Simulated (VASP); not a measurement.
# CdPt (P4/mmm) in VASP: further runs

CdPt is run at these levels: r2SCAN; tasks: single point.

Program: VASP 6.6.1. These are calculated values, not measurements. Logs are shortened: lines on timing, memory, paths and dates and some standing lists are left out, and cuts for length are marked.

## (1) The cell of the first run

The structure is tetragonal, space group P4/mmm (No. 123). Conventional cell: a = 2.882 Å, b = 2.882 Å, c = 3.713 Å, α = 90.00°, β = 90.00°, γ = 90.00°. Within 3.8 Å of Cd (site symmetry 4/mmm) lie 8 Pt at 2.76 Å and 6 Cd at 2.88 to 3.71 Å. Pt (site symmetry 4/mmm) has 8 Cd at 2.76 Å and 6 Pt at 2.88 to 3.71 Å within 3.8 Å.

## (2) Single point, r2SCAN

POSCAR

```
CdPt
1.0
    2.8824260762      0.0000000000      0.0000000000
    0.0000000000      2.8824260762      0.0000000000
    0.0000000000      0.0000000000      3.7133233441
Cd Pt
1 1
Direct
    0.0000000000      0.0000000000      0.0000000000
    0.5000000000      0.5000000000      0.5000000000
```

INCAR.step1

```
PREC = Accurate
ENCUT = 520
ISMEAR = 1
SIGMA = 0.1
LREAL = F
LASPH = T
NELM = 100
NBANDS = 18
GGA = PE
ALGO = Normal
EDIFF = 1E-4
LWAVE = T
LCHARG = F
```

INCAR.step2

```
PREC = Accurate
ENCUT = 520
EDIFF = 1E-6
ISMEAR = 1
SIGMA = 0.1
LREAL = F
LASPH = T
NELM = 100
ALGO = Normal
ISIF = 2
LWAVE = F
LCHARG = T
METAGGA = R2SCAN
LMIXTAU = T
LELF = T
LVHAR = T
NBANDS = 18
ISTART = 1
```

KPOINTS

```
regular mesh
0
Gamma
  8 8 6
```

Potentials or basis: VASP PAW PBE potentials, release 64 (Cd, Pt).

On the command line:

```sh
> cat potpaw_PBE.64/Cd/POTCAR potpaw_PBE.64/Pt/POTCAR > POTCAR
> cp INCAR.step1 INCAR
> mpirun -np 1 vasp_std > vasp.out
> cp INCAR.step2 INCAR
> mpirun -np 1 vasp_std > vasp.out
```

OUTCAR:

```text
PREC = Accurate
   ENCUT = 520
   EDIFF = 1E-6
   ISMEAR = 1
   LREAL = F
   LASPH = T
   NELM = 100
   ISIF = 2
   METAGGA = R2SCAN
   ISTART = 1

 ion  position               nearest neighbor table
   1  0.000  0.000  0.000-   2 2.76   2 2.76   2 2.76   2 2.76   2 2.76   2 2.76   2 2.76   2 2.76

   2  0.500  0.500  0.500-   1 2.76   1 2.76   1 2.76   1 2.76   1 2.76   1 2.76   1 2.76   1 2.76

  LATTYP: Found a simple tetragonal cell.
 ALAT       =     2.8824260762
 C/A-ratio  =     1.2882631665

  Lattice vectors:

 A1 = (   2.8824260762,   0.0000000000,   0.0000000000)
 A2 = (   0.0000000000,   2.8824260762,   0.0000000000)
 A3 = (   0.0000000000,   0.0000000000,   3.7133233441)

Analysis of symmetry for initial positions (statically):
=====================================================================
 Subroutine PRICEL returns:
 Original cell was already a primitive cell.

 Routine SETGRP: Setting up the symmetry group for a
 simple tetragonal supercell.

 Subroutine GETGRP returns: Found 16 space group operations
 (whereof 16 operations were pure point group operations)
 out of a pool of 16 trial point group operations.

The static configuration has the point symmetry D_4h.

Analysis of symmetry for dynamics (positions and initial velocities):
=====================================================================
 Subroutine PRICEL returns:
 Original cell was already a primitive cell.

 Routine SETGRP: Setting up the symmetry group for a
 simple tetragonal supercell.

 Subroutine GETGRP returns: Found 16 space group operations
 (whereof 16 operations were pure point group operations)
 out of a pool of 16 trial point group operations.

The dynamic configuration has the point symmetry D_4h.

 Subroutine INISYM returns: Found 16 space group operations
 (whereof 16 operations are pure point group operations),
 and found     1 'primitive' translations

----------------------------------------------------------------------------------------

                                     Primitive cell

  volume of cell :      30.8517

  direct lattice vectors                    reciprocal lattice vectors
     2.882426076  0.000000000  0.000000000     0.346929973  0.000000000  0.000000000
[... 82 lines left out ...]
   LSORBIT =      F    spin-orbit coupling
   LASPH  =      T    aspherical Exc in radial PAW
   ENCUT  =  520.0 eV  38.22 Ry    6.18 a.u.   5.36  5.36  6.90*2*pi/ulx,y,z
   NELM   =    100;   NELMIN=  2; NELMDL=  0     # of ELM steps
   EDIFF  = 0.1E-05   stopping-criterion for ELM
   LREAL  =      F    real-space projection
   EDIFFG = 0.1E-04   stopping-criterion for IOM
   NSW    =      0    number of steps for IOM
   IBRION =     -1    ionic relax: 0-MD 1-quasi-New 2-CG
   NFREE  =      0    steps in history (QN), initial steepest desc. (CG)
   ISIF   =      2    stress and relaxation
   ISYM   =      2    0-nonsym 1-usesym 2-fastsym
   POTIM  = 0.5000    time-step for ionic-motion
   TEBEG  =    0.0;   TEEND  =   0.0 temperature during run
   PSTRESS=    0.0 pullay stress
   NELECT =      22.0000    total number of electrons
   NUPDOWN=      -1.0000    fix difference up-down
   EMIN   =  10.00;   EMAX   =-10.00  energy-range for DOS
   EFERMI =   0.00;   METHOD = LEGACY
   ISMEAR =     1;   SIGMA  =   0.10  broadening in eV -4-tet -1-fermi 0-gaus
   EFERMI_NEDOS =   21; number of points for ismear=-14 and -15
   IALGO  =     38    algorithm
   IMIX   =      4    mixing-type and parameters
     AMIX     =   0.40;   BMIX     =  1.00
     AMIX_MAG =   1.60;   BMIX_MAG =  1.00
  volume/ion in A,a.u.               =      15.43       104.10
  Fermi-wavevector in a.u.,A,eV,Ry     =   1.462590  2.763895 29.105179  2.139170
  Thomas-Fermi vector in A             =   2.578786
   LORBIT       =      0    0 simple, 1 ext, 2 COOP (PROOUT), +10 PAW based schemes
   METAGGA = R2SCAN    functional components
   LHFCALC =     F    Hartree Fock is set to
   AEXX    =    0.0000 exact exchange contribution
   IVDW    =     0    specifies the selected vdW correction
   LEPSILON=     F    determine dielectric tensor
   LRPA    =     F    only Hartree local field effects (RPA)
 non-spin polarized calculation
 Methfessel and Paxton  Order N= 1 SIGMA  =   0.10
  energy-cutoff  :      520.00
  volume of cell :       30.85
 maximum number of plane-waves:       852
 NGX is ok and might be reduce to    24
   NGX = 11   NGY = 11   NGZ = 13

 number of electron      22.0000002 magnetization

 Free energy of the ion-electron system (eV)
  ---------------------------------------------------
  ext. energy  EPLUGINS =         0.00000000
  ---------------------------------------------------
  free energy    TOTEN  =       -72.15104526 eV

  energy without entropy =      -72.15105725  energy(sigma->0) =      -72.15104926

 E-fermi :   7.8049     XC(G=0): -14.1477

 val. band max:        7.7402964127   @ k =   0.2500   0.0000   0.3333
 cond. band min:       7.8464010962   @ k =   0.2500   0.2500   0.5000
 fundamental gap:      0.1061046835
 Fermi energy:         7.8048744470

 k-point     1 :       0.0000    0.0000    0.0000
  band No.  band energies     occupation
      1      -2.9692      2.00000
      2      -2.6715      2.00000
      3      -2.4252      2.00000
      4      -1.2641      2.00000
      5      -1.2641      2.00000
      6      -0.8436      2.00000
[... 481 lines left out ...]
      5      -1.1626      2.00000
      6       2.1465      2.00000
[... 10 lines left out ...]
     17      22.6000      0.00000
     18      23.5518      0.00000

 [... further k-points ...]

------------------------ aborting loop because EDIFF is reached ----------------------------------------

  FORCE on cell =-STRESS in cart. coord.  units (eV):
  Direction    XX          YY          ZZ          XY          YZ          ZX
  --------------------------------------------------------------------------------------
  -------------------------------------------------------------------------------------
  Total        4.1356047      4.1356047      4.5280958      0.0000000     -0.0000000      0.0000000
  in kB      214.7684487    214.7684487    235.1511263      0.0000000     -0.0000000      0.0000000
  external PRESSURE =     221.5626745 kB  Pullay stress =       0.0000000 kB

 VOLUME and BASIS-vectors are now :
 -----------------------------------------------------------------------------
  energy-cutoff  :      520.00
  volume of cell :       30.85
      direct lattice vectors                 reciprocal lattice vectors
     2.882426076  0.000000000  0.000000000     0.346929973  0.000000000  0.000000000
     0.000000000  2.882426076  0.000000000     0.000000000  0.346929973  0.000000000
     0.000000000  0.000000000  3.713323344     0.000000000  0.000000000  0.269300545

 POSITION                                       TOTAL-FORCE (eV/Angst)
 -----------------------------------------------------------------------------------
      0.00000      0.00000      0.00000         0.000000      0.000000      0.000000
      1.44121      1.44121      1.85666         0.000000      0.000000      0.000000
 -----------------------------------------------------------------------------------
    total drift:                                0.000000      0.000000     -0.000000

  FREE ENERGIE OF THE ION-ELECTRON SYSTEM (eV)
  ---------------------------------------------------
  free  energy   TOTEN  =       -72.1510452633 eV

  energy  without entropy=      -72.1510572529  energy(sigma->0) =      -72.15104926
```

Wall time 68 s (1 thread of Oxide Virtual Turin-like, shared host); peak memory 0.14 GiB.

What came out:

| Property | Result |
| --- | --- |
| Free energy | -72.1510 eV |
| Pressure | 22.2 GPa |
| Band gap on the k mesh | zero (bands 11 and 12 overlap by 6.56 eV) |

Stress tensor (GPa, compression positive):
```
21.48  0.00  0.00
 0.00 21.48  0.00
 0.00  0.00 23.52
```

Levels at points of the mesh, in eV from the Fermi level:
```tsv
k point	band 7	band 8	band 9	band 10	band 11	band 12	band 13	band 14	band 15	band 16
(0.00, 0.00, 0.00)	-4.84	-4.11	-1.68	-1.68	-1.17	1.81	8.80	9.44	9.44	16.06
(0.50, 0.00, 0.00)	-4.71	-4.57	-3.55	-2.87	-1.99	1.09	9.79	9.89	11.50	12.28
(0.50, 0.50, 0.00)	-2.54	-2.54	-2.37	-0.14	-0.14	0.07	5.54	7.15	10.42	11.35
(0.00, 0.00, 0.50)	-6.40	-5.23	-2.75	-2.60	-2.60	-1.28	14.60	14.93	14.93	15.10
(0.50, 0.00, 0.50)	-4.44	-2.22	-2.03	-1.67	-1.57	-1.34	3.15	4.75	14.79	15.07
(0.50, 0.50, 0.50)	-5.20	-5.20	-1.95	0.07	4.77	5.57	5.57	6.33	6.54	7.06
```

Caveat: the cell stands under pressure; the PAW data sets were made with another functional, which shifts forces and pressure a little; spin-orbit coupling is left out, which moves the levels of the heavy elements.

## (3) Single point, r2SCAN

This run uses another cell than the first one, of 15.85 Å³/atom.

POSCAR

```
CdPt
1.0
    2.9088718294      0.0000000000      0.0000000000
    0.0000000000      2.9088718294      0.0000000000
    0.0000000000      0.0000000000      3.7473924338
Cd Pt
1 1
Direct
    0.0000000000      0.0000000000      0.0000000000
    0.5000000000      0.5000000000      0.5000000000
```

INCAR.step1

```
SYSTEM = CdPt
PREC = Accurate
ENCUT = 520
ISMEAR = 1
SIGMA = 0.1
LREAL = .FALSE.
LASPH = .TRUE.
NELM = 100
NBANDS = 18
GGA = PE
ALGO = Normal
EDIFF = 1E-4
LWAVE = .TRUE.
LCHARG = .FALSE.
```

INCAR.step2

```
SYSTEM = CdPt
PREC = Accurate
ENCUT = 520
EDIFF = 1E-7
ISMEAR = 1
SIGMA = 0.1
LREAL = .FALSE.
LASPH = .TRUE.
NELM = 100
ALGO = Normal
ISIF = 2
LWAVE = .FALSE.
LCHARG = .FALSE.
METAGGA = R2SCAN
LMIXTAU = .TRUE.
NBANDS = 18
ISTART = 1
```

KPOINTS

```
regular mesh
0
G
  8 8 6
  0 0 0
```

Potentials or basis: VASP PAW PBE potentials, release 64 (Cd, Pt).

On the command line:

```sh
> cat potpaw_PBE.64/Cd/POTCAR potpaw_PBE.64/Pt/POTCAR > POTCAR
> cp INCAR.step1 INCAR
> mpirun -np 1 vasp_std > vasp.out
> cp INCAR.step2 INCAR
> mpirun -np 1 vasp_std > vasp.out
```

Run time: 75 s. Hardware: 1 thread of Oxide Virtual Turin-like, shared host; peak memory 0.15 GiB.

Results (log left out):

| Property | Result |
| --- | --- |
| Free energy | -72.2504 eV |
| Pressure | 15.2 GPa |
| Band gap on the k mesh | zero (bands 11 and 12 overlap by 6.37 eV) |

Stress tensor (GPa, compression positive):
```
14.59  0.00  0.00
 0.00 14.59  0.00
 0.00  0.00 16.32
```

Levels at points of the mesh, in eV from the Fermi level:
| k point | band 7 | band 8 | band 9 | band 10 | band 11 | band 12 | band 13 | band 14 | band 15 | band 16 |
| --- | --- | --- | --- | --- | --- | --- | --- | --- | --- | --- |
| (0.00, 0.00, 0.00) | -4.65 | -3.98 | -1.63 | -1.63 | -1.13 | 1.85 | 8.52 | 9.35 | 9.35 | 16.06 |
| (0.50, 0.00, 0.00) | -4.51 | -4.37 | -3.48 | -2.74 | -1.91 | 1.05 | 9.66 | 9.71 | 11.26 | 12.01 |
| (0.50, 0.50, 0.00) | -2.48 | -2.48 | -2.32 | -0.05 | -0.05 | 0.06 | 5.35 | 6.90 | 10.33 | 11.26 |
| (0.00, 0.00, 0.50) | -6.25 | -5.00 | -2.64 | -2.49 | -2.49 | -1.23 | 14.46 | 14.72 | 14.72 | 15.00 |
| (0.50, 0.00, 0.50) | -4.28 | -2.15 | -1.89 | -1.63 | -1.53 | -1.22 | 3.01 | 4.57 | 14.77 | 15.06 |
| (0.50, 0.50, 0.50) | -4.99 | -4.99 | -1.87 | 0.06 | 4.64 | 5.49 | 5.49 | 6.13 | 6.46 | 6.93 |

Caveat: the cell stands under pressure; the PAW data sets were made with another functional, which shifts forces and pressure a little; spin-orbit coupling is left out, which moves the levels of the heavy elements.

(Part 1 of 2 ends here.)

The gap in the log of VASP goes by the Fermi energy; the results here count the filled bands.